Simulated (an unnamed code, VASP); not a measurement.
# Cross-check of BaSrZr2O6 between VASP and the unnamed code

Wanted: the spread between two codes on one cell, functional and k mesh. The cell is taken from a series of runs on this material, whose earlier steps may have relaxed, scaled, displaced or heated it; both programs get it as it stands.

Program: the unnamed code. Level of theory: plane waves, with VASP 6.6.1 beside it; HSE06. Results are calculated unless marked as measured.

## (1) The starting structure

It takes space group Cmmm (No. 65, orthorhombic). The conventional cell has a = 8.771 Å, b = 8.806 Å, c = 4.397 Å, α = 90.00°, β = 90.00°, γ = 90.00°. Nearest to Ba lie 12 O at 3.09 to 3.15 Å. Sr has 12 O at 3.06 to 3.14 Å nearest. Zr has 6 O at 2.19 to 2.20 Å nearest. Nearest to O lie 2 Zr at 2.20 Å and 2 Ba at 3.11 Å and 2 Sr at 3.11 Å. Nearest to O lie 2 Zr at 2.20 Å and 2 Sr at 3.06 Å and 2 Ba at 3.15 Å. Nearest to O lie 2 Zr at 2.19 Å and 2 Ba at 3.09 Å and 2 Sr at 3.14 Å. Farther neighbours and most contacts between anions are not listed.

## (2) the unnamed code: single point, HSE06

The unnamed code runs on its PAW soft_1 files.

With cell and atoms fixed, the geometry can't cause a difference; cores, projectors, grids and the points listed under the comparison can.

input.yaml reads:

```yaml
crystal:
  lattice:
    - [4.3854371288, -4.402827312, 0.0]
    - [4.3854371288, 4.402827312, 0.0]
    - [0.0, 0.0, 4.39702406]
  atoms:
    - { symbol: Ba, position: [0.0, 0.0, 0.5] }
    - { symbol: Sr, position: [0.5, 0.5, 0.5] }
    - { symbol: Zr, position: [0.5, 0.0, 0.0] }
    - { symbol: Zr, position: [0.0, 0.5, 0.0] }
    - { symbol: O, position: [0.5, 0.0, 0.5] }
    - { symbol: O, position: [0.0, 0.5, 0.5] }
    - { symbol: O, position: [0.2574369157, 0.2574369157, 0.0] }
    - { symbol: O, position: [0.7425630843, 0.7425630843, 0.0] }
    - { symbol: O, position: [0.2459189485, 0.7540810515, 0.0] }
    - { symbol: O, position: [0.7540810515, 0.2459189485, 0.0] }
kpoints:
  mp_grid: { grid: [2, 2, 4] }
  band_path:
    path:
      - [0.0, 0.0, 0.0]
      - [-0.5, 0.5, 0.0]
      - [0.0, 0.0, 0.5]
      - [0.49802901, 0.49802901, 0.5]
      - [-0.49802901, 0.50197099, 0.5]
    npoints: 1
hamiltonian:
  xc: hse06
  pseudopotentials: { kind: paw, paw: { folder: soft_1 } }
scf:
  occupations: { method: fixed }
  n_extra_bands: 7
output:
  eigenvalues: true
```

On the command line:

```console
$ dft run input.yaml --threads 2 --pin off --max-ram 92160MiB --backend cuda --events-out ev --progress --plain --runs-dir out --devices 1 --max-vram 13GiB
```

Numbers of over 12 decimals in the logs are rounded to 6 here.

Log:

```text
scf.n_extra_bands = 7 over 40 filled bands (N_el = 80.0): the run solves 47 bands
GPUs: using 1 of 1 available (devices: 1).
Engine: dft, x86_64-unknown-linux-gnu
Pseudopotentials: kind: paw
Pseudopotential: Ba, paw, valence charge 10, recommended cutoff 420 eV (normal), soft_1/Ba.paw
Pseudopotential: Sr, paw, valence charge 10, recommended cutoff 420 eV (normal), soft_1/Sr.paw
Pseudopotential: Zr, paw, valence charge 12, recommended cutoff 420 eV (normal), soft_1/Zr.paw
Pseudopotential: O, paw, valence charge 6, recommended cutoff 420 eV (normal), soft_1/O.paw
Functional definition: HSE06
  parameter a = 0.25
  parameter omega = 0.11/bohr
  exchange = pbe_x - a*pbe_x_sr(omega) + a*exact_x_sr(omega)
  correlation = pbe_c
davidson cushion auto → on  (no smearing: the cushion is to keep the highest requested band from converging to the state above it; pin scf.eigensolver.cushion to override)
device memory: the entry about to start is reckoned to put 1.8 GiB on a device that reports 40.0 GiB free (of which the cap on the GPU budget leaves the run 13.0 GiB)
GPU FFT provider: cuFFT
GPU libraries: cuBLAS 13.8.2, cuFFT 12.4.0, cuSOLVER 12.3.4
Crystal: 10 atoms, lattice volume = 169.798 Å³
Basis set: ecut = 420 eV, 3331 PW (Γ)
Bands: 47, of which v1, the nominal top of the filled ones, is band 40 counted from 1 (39 counted from 0)
Symmetry: 8 space group operations
Space group: Cmmm (ITA 65), of the structure as read, at distance tolerance 5.5e-5 Å
k-points: 9 of 16
Non-local potential: Ba, projectors of the file, l = 0: 3, l = 1: 2, l = 2: 2, l = 3: 2
Non-local potential: Sr, projectors of the file, l = 0: 3, l = 1: 2, l = 2: 2
Non-local potential: Zr, projectors of the file, l = 0: 3, l = 1: 2, l = 2: 2, l = 3: 1
Non-local potential: O, projectors of the file, l = 0: 2, l = 1: 2, l = 2: 1
PAW form: soft (Blöchl's): semilocal exchange-correlation on the pseudo side does not see the compensation charge
PAW frozen core: Ba, regenerated for the run's functional, and the local potential with it (the file was generated under x = pbe(κ = 0.804, μ = 0.219515), c = pbe(β = 0.066725))
PAW frozen core: Sr, regenerated for the run's functional, and the local potential with it (the file was generated under x = pbe(κ = 0.804, μ = 0.219515), c = pbe(β = 0.066725))
PAW frozen core: Zr, regenerated for the run's functional, and the local potential with it (the file was generated under x = pbe(κ = 0.804, μ = 0.219515), c = pbe(β = 0.066725))
PAW frozen core: O, regenerated for the run's functional, and the local potential with it (the file was generated under x = pbe(κ = 0.804, μ = 0.219515), c = pbe(β = 0.066725))
PAW one-centre angular grid: Ba, 194 points (default); XC on 64 Gauss nodes
PAW one-centre angular grid: Sr, 110 points (default); XC on 64 Gauss nodes
PAW one-centre angular grid: Zr, 590 points (default); XC on 64 Gauss nodes
PAW one-centre angular grid: O, 110 points (default); XC on 96 Gauss nodes
Initial density: superposition of atomic densities (chi_scale 0.1, normalization cell, long waves kept (reshape's long-wave potential 0.01 eV rms))
Initial wavefunctions: pseudopotential atomic-orbital guess
GPU buffer pool allocated for 60750 grid points (all kernels)
GPU transforms: local potential and band sums: pruned to the plane-wave sphere, on 45×45×30
Functional: x = pbe(κ = 0.804, μ = 0.219515), c = pbe(β = 0.066725), warm-up for x = pbe(κ = 0.804, μ = 0.219515) + 0.25 (exact − pbe) at short range (hse, ω = 0.207870 Å⁻¹), c = pbe(β = 0.066725); HSE06 as pw.x's `hse` composes it (authors' and Libxc's form: `xc: wpbeh`)
SCF iter   1: F=—  HF=-21282.877963 eV  |F-HF|=—  |Δ(HF+E_count)|=         —  Δρ=5.05e-2  dr2=3.15e0  ethr=1.00e-1  ⟨swp⟩=5.4  Hψ=1301  notcnv=0
preconditioner: auto → none  [insulator: Δε(μ)=2.401 eV  Ē_g=11.485 eV  n_scr=38 (ndim 8)  ℏωp=22.1 eV  f_vac=0.000]
SCF iter   2: F=—  HF=-21282.943492 eV  |F-HF|=—  |Δ(HF+E_count)|=   6.55e-2  Δρ=2.73e-2  dr2=1.46e0  ethr=3.93e-3  ⟨swp⟩=5.3  Hψ=1278  notcnv=0
SCF iter   3: F=—  HF=-21282.855197 eV  |F-HF|=—  |Δ(HF+E_count)|=   8.83e-2  Δρ=1.92e-2  dr2=3.75e-1  ethr=1.83e-3  ⟨swp⟩=4.1  Hψ=1204  notcnv=0
SCF iter   4: F=—  HF=-21282.858438 eV  |F-HF|=—  |Δ(HF+E_count)|=   3.24e-3  Δρ=6.81e-3  dr2=4.85e-2  ethr=4.69e-4  ⟨swp⟩=3.7  Hψ=1020  notcnv=0  defer=1
SCF iter   5: F=—  HF=-21282.873524 eV  |F-HF|=—  |Δ(HF+E_count)|=   1.51e-2  Δρ=2.20e-3  dr2=4.99e-3  ethr=6.07e-5  ⟨swp⟩=3.9  Hψ=1097  notcnv=0  defer=1
SCF iter   6: F=—  HF=-21282.877749 eV  |F-HF|=—  |Δ(HF+E_count)|=   4.23e-3  Δρ=1.90e-3  dr2=5.75e-3  ethr=6.23e-6  ⟨swp⟩=5.9  Hψ=1348  notcnv=0  defer=4
iter 7 solved again at ethr=7.12e-8 eV; its pass at ethr=6.23e-6 eV (dr2=5.69e-5 eV) is discarded
SCF iter   7: F=-21282.876861 eV  HF=-21282.876869 eV  |F-HF|=7.70e-6  |Δ(HF+E_count)|=   8.80e-4  Δρ=1.96e-4  dr2=4.21e-5  ethr=7.12e-8  ⟨swp⟩=5.7  Hψ=2414  notcnv=0  defer=1
eigensolver tolerance schedule: the retry pair's looser diagonalisation over-reported the residual by 0.35 of it (diagonalisation noise at 0.36 of the residual, at the tolerance the schedule requests for it); recorded, not acted on — ethr = c·dr2/N_el stays at c = 1.0e-1
SCF 1 stopped early in 7 iterations: F = -21282.876861 eV  dr2 = 4.21e-5
[...]
GPU buffer pool allocated for 60750 grid points (all kernels)
GPU transforms: local potential and band sums: pruned to the plane-wave sphere, on 45×45×30
Functional: x = pbe(κ = 0.804, μ = 0.219515) + 0.25 (exact − pbe) at short range (hse, ω = 0.207870 Å⁻¹), c = pbe(β = 0.066725); HSE06 as pw.x's `hse` composes it (authors' and Libxc's form: `xc: wpbeh`)
Exchange kernel: α = 0.2500, screened, ω = 0.2079 Å⁻¹, Wigner–Seitz truncation, v(0) = 1006.3131 eV·Å³, q-mesh 2×2×4, nearest image of the exchange supercell L = 12.43 Å, pair-density grid 30×30×24, without the augmentation charges, whose exchange is taken in its separable form by FFT convolution over the k-point mesh (sized by the pseudopotential files, 45×45×30 at the most), smooth part of the exact exchange by density-matrix convolution in up to 2.64 GiB of GPU memory as planned if the GPU has room (build and FFT work areas not counted)
Frozen-core exchange: fock
SCF iter   1: F=—  HF=-21293.701070 eV  |F-HF|=—  |Δ(HF+E_count)|=         —  Δρ=1.12e-2  dr2=3.83e-1  ethr=5.26e-7  ⟨swp⟩=8.8  Hψ=2577  notcnv=0
preconditioner: auto → none  [insulator: Δε(μ)=4.697 eV  Ē_g=13.715 eV  n_scr=38 (ndim 8)  ℏωp=22.1 eV  f_vac=0.006]
SCF iter   2: F=—  HF=-21293.581391 eV  |F-HF|=—  |Δ(HF+E_count)|=   1.20e-1  Δρ=2.86e-3  dr2=1.28e-2  ethr=5.26e-7  ⟨swp⟩=7.7  Hψ=2217  notcnv=0  defer=2
SCF iter   3: F=—  HF=-21293.624310 eV  |F-HF|=—  |Δ(HF+E_count)|=   4.29e-2  Δρ=1.74e-3  dr2=6.96e-3  ethr=5.26e-7  ⟨swp⟩=5.0  Hψ=1695  notcnv=0
SCF iter   4: F=—  HF=-21293.622036 eV  |F-HF|=—  |Δ(HF+E_count)|=   2.27e-3  Δρ=5.08e-4  dr2=3.15e-4  ethr=5.26e-7  ⟨swp⟩=4.9  Hψ=1524  notcnv=0
SCF iter   5: F=—  HF=-21293.622706 eV  |F-HF|=—  |Δ(HF+E_count)|=   6.70e-4  Δρ=4.89e-4  dr2=3.74e-4  ethr=3.35e-7  ⟨swp⟩=4.4  Hψ=1381  notcnv=0
SCF iter   6: F=—  HF=-21293.622636 eV  |F-HF|=—  |Δ(HF+E_count)|=   7.05e-5  Δρ=2.39e-4  dr2=9.20e-5  ethr=3.35e-7  ⟨swp⟩=4.0  Hψ=1232  notcnv=0
SCF iter   7: F=-21293.622607 eV  HF=-21293.622614 eV  |F-HF|=6.83e-6  |Δ(HF+E_count)|=   2.16e-5  Δρ=6.76e-5  dr2=1.05e-5  ethr=1.11e-7  ⟨swp⟩=3.0  Hψ=983  notcnv=0
SCF 2 stopped early in 7 iterations: F = -21293.622607 eV  dr2 = 1.05e-5
  greatest PAW one-centre occupation: 0.999 electrons in one spin orbital (limit 2), on the Zr atom at site 3 (counted from 0), in its partial waves of l = 0
hybrid outer 1: dexx = +5.120e-2 eV, tail = 7.29e-5 eV
GPU FFT provider: cuFFT
GPU libraries: cuBLAS 13.8.2, cuFFT 12.4.0, cuSOLVER 12.3.4
GPU buffer pool allocated for 60750 grid points (all kernels)
GPU transforms: local potential and band sums: pruned to the plane-wave sphere, on 45×45×30
Exchange kernel: α = 0.2500, screened, ω = 0.2079 Å⁻¹, Wigner–Seitz truncation, v(0) = 1006.3131 eV·Å³, q-mesh 2×2×4, nearest image of the exchange supercell L = 12.43 Å, pair-density grid 30×30×24, without the augmentation charges, whose exchange is taken in its separable form by FFT convolution over the k-point mesh (sized by the pseudopotential files, 45×45×30 at the most), smooth part of the exact exchange by density-matrix convolution in up to 2.64 GiB of GPU memory as planned if the GPU has room (build and FFT work areas not counted)
Frozen-core exchange: fock
SCF iter   1: F=—  HF=-21293.622159 eV  |F-HF|=—  |Δ(HF+E_count)|=         —  Δρ=5.63e-5  dr2=4.61e-6  ethr=4.56e-7  ⟨swp⟩=3.1  Hψ=1018  notcnv=0
preconditioner: auto → none  [insulator: Δε(μ)=4.314 eV  Ē_g=13.473 eV  n_scr=38 (ndim 8)  ℏωp=22.1 eV  f_vac=0.009]
iter 2 solved again at ethr=4.00e-10 eV; its pass at ethr=5.26e-9 eV (dr2=3.20e-7 eV) is discarded
SCF iter   2: F=—  HF=-21293.622159 eV  |F-HF|=—  |Δ(HF+E_count)|=   2.18e-7  Δρ=1.87e-5  dr2=5.08e-7  ethr=4.00e-10  ⟨swp⟩=2.9  Hψ=2281  notcnv=0
SCF iter   3: F=—  HF=-21293.622161 eV  |F-HF|=—  |Δ(HF+E_count)|=   2.01e-6  Δρ=2.46e-5  dr2=9.71e-7  ethr=4.00e-10  ⟨swp⟩=5.3  Hψ=1422  notcnv=0
SCF iter   4: F=-21293.622161 eV  HF=-21293.622161 eV  |F-HF|=7.17e-8  |Δ(HF+E_count)|=   2.14e-7  Δρ=7.47e-6  dr2=8.31e-8  ethr=4.00e-10  ⟨swp⟩=4.1  Hψ=1321  notcnv=0
SCF 3 converged in 4 iterations: F = -21293.622161 eV  dr2 = 8.31e-8
hybrid outer 2: dexx = +1.942e-6 eV, tail = 1.87e-7 eV, Δε = 1.70e-3 eV (about 8.96e-5 eV left of the loop's levels)
the search or the solves at the SCF's close seem to have found levels that the self-consistency loop had missed (the run counts 1). By its estimate they hold under 1e-12 electrons; where the run keeps them, the occupations were computed again with them
device memory: the entry about to start is reckoned to put 0.9 GiB on a device that reports 39.9 GiB free (of which the cap on the GPU budget leaves the run 13.0 GiB)
NSCF: frozen V_eff on 5 k-points
hybrid SCF converged: 2 outer / 11 inner (+7 warm-up), last move |dexx| = 1.94e-6 eV, tail = 1.87e-7 eV
Stability not checked: this state was not tested for a lower state beside it, because the functional holds exact exchange (a hybrid, or Hartree-Fock), whose exchange loop this test does not read (fock_operator; see scf.lower_state_search)
Free energy (F): -21293.622161 eV
Frozen-core exchange: fock
Harris-Foulkes:  -21293.622161 eV  (|F-HF|=7.17e-8)
Internal energy: -21293.622161 eV  (E = F + TS)
E sigma→0 (E₀):  -21293.622161 eV
Fermi energy:    6.569940 eV
--- Per-component energies (eV) ---
  E_band       = -574.133818
  E_kinetic    = 2013.852676
  E_local      = -4571.218640  (includes V_loc(G=0)·N_el)
  E_nonlocal   = 767.790464
  E_hartree    = 1540.291843
  E_xc         = -890.507872
  E_vxc        = -952.748440  (∫ρ·V_xc dr)
  E_exx        = -219.766555  (= α·E_x^exact, valence–valence)
  E_paw        = -14794.451250  (= ΣΔE_a)
  E_vpaw       = -472.864291  (= ΣTr[D̂ρ^β])
  E_aug_tail   = 0.004415  (compensation charges beyond the density's cutoff)
  E_ewald      = -5138.148827
  E_core_change = -1.468415  (= ΣΔE_core)
  E_smearing   = -0.000000  (= −TS)
  E_closure    = 0.000000  (closes the sum)
  Σ components = -21293.622161   (vs F -21293.622161, Δ=0.00e0)
--- Band table (eV; the first three rows and the last of 9) ---
  k-point 0: bands = [... 36 lower, 6.1407, 6.1425, 6.1505, 6.5105, 10.8831, 10.8862, 10.8963, 12.0767, ... 3 higher]
  k-point 1: bands = [... 36 lower, 6.0057, 6.1012, 6.1096, 6.5357, 11.0368, 11.8623, 11.8624, 13.0183, ... 3 higher]
  k-point 2: bands = [... 36 lower, 5.9194, 6.5607, 6.5684, 6.5699, 11.1977, 12.9344, 12.9365, 13.6069, ... 3 higher]
  k-point 8: bands = [... 36 lower, 5.4290, 5.6140, 6.5085, 6.5385, 12.8980, 12.9171, 12.9554, 12.9572, ... 3 higher]
```

The job ended after 26 s (1 × NVIDIA H100 80GB HBM3 (shared by up to 6 runs) with 2 threads of AMD EPYC 7R13 (Zen 3), shared host; peak memory 1.3 GiB).

The column dr2 measures how far the density is from self-consistency, as an energy; F and HF (Harris–Foulkes) agree once it is small.

(Continued in part 2 of 2.)

[Lines on the potential files, build, host, timing and source positions are cut from VASP's logs without a mark.]

[Logs are printed without paths, hosts, clocks, repeated set-up lines and the standing remarks that a program may print on its own settings, such as how far it seeks lower states.]

[Hosts, paths, dates, database ids (printed as entryN), source tags and the programs' standing remarks are cut or masked in the printed files.]

[VASP runs that did not converge can be left out without a line of their own.]
